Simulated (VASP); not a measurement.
# YSe (I4/mmm) in VASP: further runs

Runs on YSe. Level: r2SCAN. Tasks: single point.

All numbers are computed with VASP 6.6.1; they aren't measurements. Logs are shortened: lines on timing, memory, paths and dates and some standing lists are left out, and cuts for length are marked.

## Step 1: The cell of the first run

The structure is tetragonal, space group I4/mmm (No. 139). Conventional cell: a = 3.944 Å, b = 3.944 Å, c = 5.836 Å, α = 90.00°, β = 90.00°, γ = 90.00°. Within 3.7 Å of Y (site symmetry 4/mmm) lie 6 Se at 2.79 to 2.92 Å. Within 3.7 Å of Se (site symmetry 4/mmm) lie 6 Y at 2.79 to 2.92 Å.

## Step 2: Single point, r2SCAN (strain -0.030 along x and y, +0.015 along z)

File POSCAR:

```
YSe
1.0
    0.0000000000      2.7887500000      2.9181250000
    2.7887500000      0.0000000000      2.9181250000
    2.7887500000      2.7887500000      0.0000000000
Y Se
1 1
Direct
    0.0000000000      0.0000000000      0.0000000000
    0.5000000000      0.5000000000      0.5000000000
```

File INCAR.step1:

```
SYSTEM = YSe
PREC = Accurate
ENCUT = 520
ISMEAR = 0
SIGMA = 0.15
LREAL = .False.
LASPH = .True.
NELM = 60
NBANDS = 16
GGA = PE
ALGO = Normal
EDIFF = 1E-4
LWAVE = .True.
LCHARG = .False.
```

File INCAR.step2:

```
SYSTEM = YSe
PREC = Accurate
ENCUT = 520
EDIFF = 1E-6
ISMEAR = 0
SIGMA = 0.15
LREAL = .False.
LASPH = .True.
NELM = 60
ALGO = Normal
ISIF = 2
LWAVE = .False.
LCHARG = .False.
METAGGA = R2SCAN
LMIXTAU = .True.
NBANDS = 16
ISTART = 1
```

File KPOINTS:

```
regular mesh
0
Gamma
  14 14 14
  0 0 0
```

Potentials or basis: VASP PAW PBE potentials, release 64 (Y_sv, Se).

Launch:

```console
$ cat potpaw_PBE.64/Y_sv/POTCAR potpaw_PBE.64/Se/POTCAR > POTCAR
$ cp INCAR.step1 INCAR
$ mpirun -np 1 vasp_std > vasp.out
$ cp INCAR.step2 INCAR
$ mpirun -np 1 vasp_std > vasp.out
```

OUTCAR:

```text
SYSTEM = YSe
   PREC = Accurate
   ENCUT = 520
   EDIFF = 1E-6
   ISMEAR = 0
   LREAL = .False.
   LASPH = .True.
   NELM = 60
   ISIF = 2
   METAGGA = R2SCAN
   ISTART = 1

 ion  position               nearest neighbor table
   1  0.000  0.000  0.000-   2 2.79   2 2.79   2 2.79   2 2.79   2 2.92   2 2.92
   2  0.500  0.500  0.500-   1 2.79   1 2.79   1 2.79   1 2.79   1 2.92   1 2.92

  LATTYP: Found a body centered tetragonal cell.
 ALAT       =     3.9438880721
 C/A-ratio  =     1.4798214081

  Lattice vectors:

 A1 = (  -2.7887500000,   0.0000000000,   2.9181250000)
 A2 = (   2.7887500000,   0.0000000000,   2.9181250000)
 A3 = (   0.0000000000,   2.7887500000,  -2.9181250000)

Analysis of symmetry for initial positions (statically):
=====================================================================
 Subroutine PRICEL returns:
 Original cell was already a primitive cell.

 Routine SETGRP: Setting up the symmetry group for a
 body centered tetragonal supercell.

 Subroutine GETGRP returns: Found 16 space group operations
 (whereof 16 operations were pure point group operations)
 out of a pool of 16 trial point group operations.

The static configuration has the point symmetry D_4h.

Analysis of symmetry for dynamics (positions and initial velocities):
=====================================================================
 Subroutine PRICEL returns:
 Original cell was already a primitive cell.

 Routine SETGRP: Setting up the symmetry group for a
 body centered tetragonal supercell.

 Subroutine GETGRP returns: Found 16 space group operations
 (whereof 16 operations were pure point group operations)
 out of a pool of 16 trial point group operations.

The dynamic configuration has the point symmetry D_4h.

 Subroutine INISYM returns: Found 16 space group operations
 (whereof 16 operations are pure point group operations),
 and found     1 'primitive' translations

----------------------------------------------------------------------------------------

                                     Primitive cell

  volume of cell :      45.3893

  direct lattice vectors                    reciprocal lattice vectors
     0.000000000  2.788750000  2.918125000    -0.179291797  0.179291797  0.171342900
     2.788750000  0.000000000  2.918125000     0.179291797 -0.179291797  0.171342900
     2.788750000  2.788750000  0.000000000     0.179291797  0.179291797 -0.171342900

  length of vectors
     4.036406828  4.036406828  3.943888072     0.306022036  0.306022036  0.306022036

  position of ions in fractional coordinates (direct lattice)
     0.000000000  0.000000000  0.000000000
     0.500000000  0.500000000  0.500000000

  ion indices of the primitive-cell ions
   primitive index   ion index
                 1           1
                 2           2

----------------------------------------------------------------------------------------

 KPOINTS: regular mesh

Automatic generation of k-mesh.
 Grid dimensions read from file:
 generate k-points for:   14   14   14

 Generating k-lattice:

  Cartesian coordinates                     Fractional coordinates (reciprocal lattice)
    -0.012806557  0.012806557  0.012238779     0.071428571  0.000000000  0.000000000
     0.012806557 -0.012806557  0.012238779     0.000000000  0.071428571  0.000000000
     0.012806557  0.012806557 -0.012238779     0.000000000  0.000000000  0.071428571

  Length of vectors
     0.021858717  0.021858717  0.021858717

  Shift w.r.t. Gamma in fractional coordinates (k-lattice)
     0.000000000  0.000000000  0.000000000

 Subroutine IBZKPT returns following result:
 ===========================================

 Found    244 irreducible k-points:

 Following reciprocal coordinates:
            Coordinates               Weight
  0.000000  0.000000  0.000000      1.000000
  0.071429 -0.000000  0.000000      8.000000
  0.142857  0.000000  0.000000      8.000000
  0.214286  0.000000  0.000000      8.000000
  0.285714  0.000000  0.000000      8.000000
  0.357143 -0.000000  0.000000      8.000000
[... 16 lines left out ...]
  0.214286  0.142857  0.000000      8.000000
  0.285714  0.142857  0.000000      8.000000
 [... further k-points ...]
   k-points           NKPTS =    244   k-points in BZ     NKDIM =    244   number of bands    NBANDS=     16
   number of dos      NEDOS =    301   number of ions     NIONS =      2
   total plane-waves  NPLWV =  27000
   dimension x,y,z NGX =    30 NGY =   30 NGZ =   30
   dimension x,y,z NGXF=    60 NGYF=   60 NGZF=   60
   ions per type =               1   1
   NGX,Y,Z   is equivalent  to a cutoff of  12.36, 12.36, 12.65 a.u.
   NGXF,Y,Z  is equivalent  to a cutoff of  24.71, 24.71, 25.29 a.u.
 SYSTEM =  YSe
   PREC   = accura    normal or accurate (medium, high low for compatibility)
   ISTART =      1    job   : 0-new  1-cont  2-samecut
   ICHARG =      0    charge: 1-file 2-atom 10-const
   ISPIN  =      1    spin polarized calculation?
   LNONCOLLINEAR =      F non collinear calculations
   LSORBIT =      F    spin-orbit coupling
   LASPH  =      T    aspherical Exc in radial PAW
   ENCUT  =  520.0 eV  38.22 Ry    6.18 a.u.   7.51  7.51  7.33*2*pi/ulx,y,z
   NELM   =     60;   NELMIN=  2; NELMDL=  0     # of ELM steps
   EDIFF  = 0.1E-05   stopping-criterion for ELM
   LREAL  =      F    real-space projection
   EDIFFG = 0.1E-04   stopping-criterion for IOM
   NSW    =      0    number of steps for IOM
   IBRION =     -1    ionic relax: 0-MD 1-quasi-New 2-CG
   NFREE  =      0    steps in history (QN), initial steepest desc. (CG)
   ISIF   =      2    stress and relaxation
   ISYM   =      2    0-nonsym 1-usesym 2-fastsym
   POTIM  = 0.5000    time-step for ionic-motion
   TEBEG  =    0.0;   TEEND  =   0.0 temperature during run
   PSTRESS=    0.0 pullay stress
   NELECT =      17.0000    total number of electrons
   NUPDOWN=      -1.0000    fix difference up-down
   EMIN   =  10.00;   EMAX   =-10.00  energy-range for DOS
   EFERMI =   0.00;   METHOD = LEGACY
   ISMEAR =     0;   SIGMA  =   0.15  broadening in eV -4-tet -1-fermi 0-gaus
   EFERMI_NEDOS =   21; number of points for ismear=-14 and -15
   IALGO  =     38    algorithm
   IMIX   =      4    mixing-type and parameters
     AMIX     =   0.40;   BMIX     =  1.00
     AMIX_MAG =   1.60;   BMIX_MAG =  1.00
  volume/ion in A,a.u.               =      22.69       153.15
  Fermi-wavevector in a.u.,A,eV,Ry     =   1.180067  2.230004 18.946914  1.392559
  Thomas-Fermi vector in A             =   2.316367
   LORBIT       =      0    0 simple, 1 ext, 2 COOP (PROOUT), +10 PAW based schemes
   METAGGA = R2SCAN    functional components
   LHFCALC =     F    Hartree Fock is set to
   AEXX    =    0.0000 exact exchange contribution
   IVDW    =     0    specifies the selected vdW correction
   LEPSILON=     F    determine dielectric tensor
   LRPA    =     F    only Hartree local field effects (RPA)
 non-spin polarized calculation
 Gauss-broadening in eV      SIGMA  =   0.15
  energy-cutoff  :      520.00
  volume of cell :       45.39
 maximum number of plane-waves:      1259
   NGX = 15   NGY = 15   NGZ = 15

 number of electron      17.0000001 magnetization

 Free energy of the ion-electron system (eV)
  ---------------------------------------------------
  ext. energy  EPLUGINS =         0.00000000
  ---------------------------------------------------
  free energy    TOTEN  =       -38.55548825 eV

  energy without entropy =      -38.54403485  energy(sigma->0) =      -38.54976155

 E-fermi :   6.5478     XC(G=0): -10.8892

 val. band max:        6.5402168253   @ k =  -0.2857   0.2143   0.5000
 cond. band min:       6.5483370343   @ k =  -0.0714   0.0714   0.0000
 fundamental gap:      0.0081202091
 Fermi energy:         6.5478034307

 k-point     1 :       0.0000    0.0000    0.0000
  band No.  band energies     occupation
      1     -38.7399      2.00000
      2     -18.0611      2.00000
      3     -18.0611      2.00000
      4     -18.0604      2.00000
      5      -9.6511      2.00000
      6       2.9624      2.00000
[... 8 lines left out ...]
     15      13.1177      0.00000
     16      18.8642      0.00000

 k-point     2 :       0.0714   -0.0000    0.0000
  band No.  band energies     occupation
      1     -38.7389      2.00000
      2     -18.0796      2.00000
      3     -18.0621      2.00000
      4     -18.0614      2.00000
      5      -9.5964      2.00000
      6       2.6861      2.00000
[... 8 lines left out ...]
     15      13.3426      0.00000
     16      18.2063      0.00000

 k-point     3 :       0.1429    0.0000    0.0000
  band No.  band energies     occupation
      1     -38.7360      2.00000
      2     -18.1312      2.00000
      3     -18.0664      2.00000
      4     -18.0623      2.00000
      5      -9.4409      2.00000
      6       1.9339      2.00000
[... 8 lines left out ...]
     15      13.9177      0.00000
     16      17.0742      0.00000

 k-point     4 :       0.2143    0.0000    0.0000
  band No.  band energies     occupation
      1     -38.7318      2.00000
      2     -18.2039      2.00000
      3     -18.0725      2.00000
      4     -18.0636      2.00000
      5      -9.2091      2.00000
      6       1.0709      2.00000
[... 8 lines left out ...]
     15      14.3532      0.00000
     16      16.3402      0.00000
[... 324 lines left out ...]
 k-point    22 :       0.1429    0.1429    0.0000
  band No.  band energies     occupation
      1     -38.7353      2.00000
      2     -18.1156      2.00000
      3     -18.0764      2.00000
      4     -18.0764      2.00000
      5      -9.4451      2.00000
      6       1.4653      2.00000
[... 8 lines left out ...]
     15      14.1317      0.00000
     16      17.0545      0.00000

 k-point    23 :       0.2143    0.1429    0.0000
  band No.  band energies     occupation
      1     -38.7324      2.00000
      2     -18.1561      2.00000
      3     -18.0829      2.00000
      4     -18.0817      2.00000
      5      -9.3175      2.00000
      6       0.9994      2.00000
[... 8 lines left out ...]
     15      14.6553      0.00000
     16      15.6486      0.00000

 k-point    24 :       0.2857    0.1429    0.0000
  band No.  band energies     occupation
      1     -38.7285      2.00000
      2     -18.2157      2.00000
      3     -18.0890      2.00000
      4     -18.0872      2.00000
      5      -9.1273      2.00000
      6       0.5359      2.00000
[... 8 lines left out ...]
     15      14.1912      0.00000
     16      15.3475      0.00000

 [... further k-points ...]

------------------------ aborting loop because EDIFF is reached ----------------------------------------

  FORCE on cell =-STRESS in cart. coord.  units (eV):
  Direction    XX          YY          ZZ          XY          YZ          ZX
  --------------------------------------------------------------------------------------
  -------------------------------------------------------------------------------------
  Total        2.4358144      2.4358144     -0.3316145      0.0000000      0.0000000      0.0000000
  in kB       85.9808459     85.9808459    -11.7055306      0.0000000      0.0000000      0.0000000
  external PRESSURE =      53.4187204 kB  Pullay stress =       0.0000000 kB

 VOLUME and BASIS-vectors are now :
 -----------------------------------------------------------------------------
  energy-cutoff  :      520.00
  volume of cell :       45.39
      direct lattice vectors                 reciprocal lattice vectors
     0.000000000  2.788750000  2.918125000    -0.179291797  0.179291797  0.171342900
     2.788750000  0.000000000  2.918125000     0.179291797 -0.179291797  0.171342900
     2.788750000  2.788750000  0.000000000     0.179291797  0.179291797 -0.171342900

 POSITION                                       TOTAL-FORCE (eV/Angst)
 -----------------------------------------------------------------------------------
      0.00000      0.00000      0.00000         0.000000      0.000000      0.000000
      2.78875      2.78875      2.91812        -0.000000     -0.000000     -0.000000
 -----------------------------------------------------------------------------------
    total drift:                               -0.000000      0.000000      0.000000

  FREE ENERGIE OF THE ION-ELECTRON SYSTEM (eV)
  ---------------------------------------------------
  free  energy   TOTEN  =       -38.5554882468 eV

  energy  without entropy=      -38.5440348467  energy(sigma->0) =      -38.54976155
```

Wall time 20 min (1 thread of Intel Xeon 8259CL, shared host); peak memory 0.35 GiB.

Results:

```yaml
Free_energy: -38.5555 eV
Pressure: 5.3 GPa
Band_gap_on_the_k_mesh: zero (an odd number of electrons rules out a gap without spin polarisation)
```

Stress tensor (GPa, compression positive):
```
 8.60  0.00  0.00
 0.00  8.60  0.00
 0.00  0.00 -1.17
```

Caveat: the cell differs from its parent crystal (strain -0.030 along x and y, +0.015 along z); the stress differs along the axes, from -1 to 9 GPa; the PAW data sets were made with another functional, which shifts forces and pressure a little; an odd number of electrons without spin polarisation forces a metal; a magnetic or distorted state may lie lower.

(Part 1 of 2 ends here.)

The gap in the log of VASP goes by the Fermi energy; the results here count the filled bands.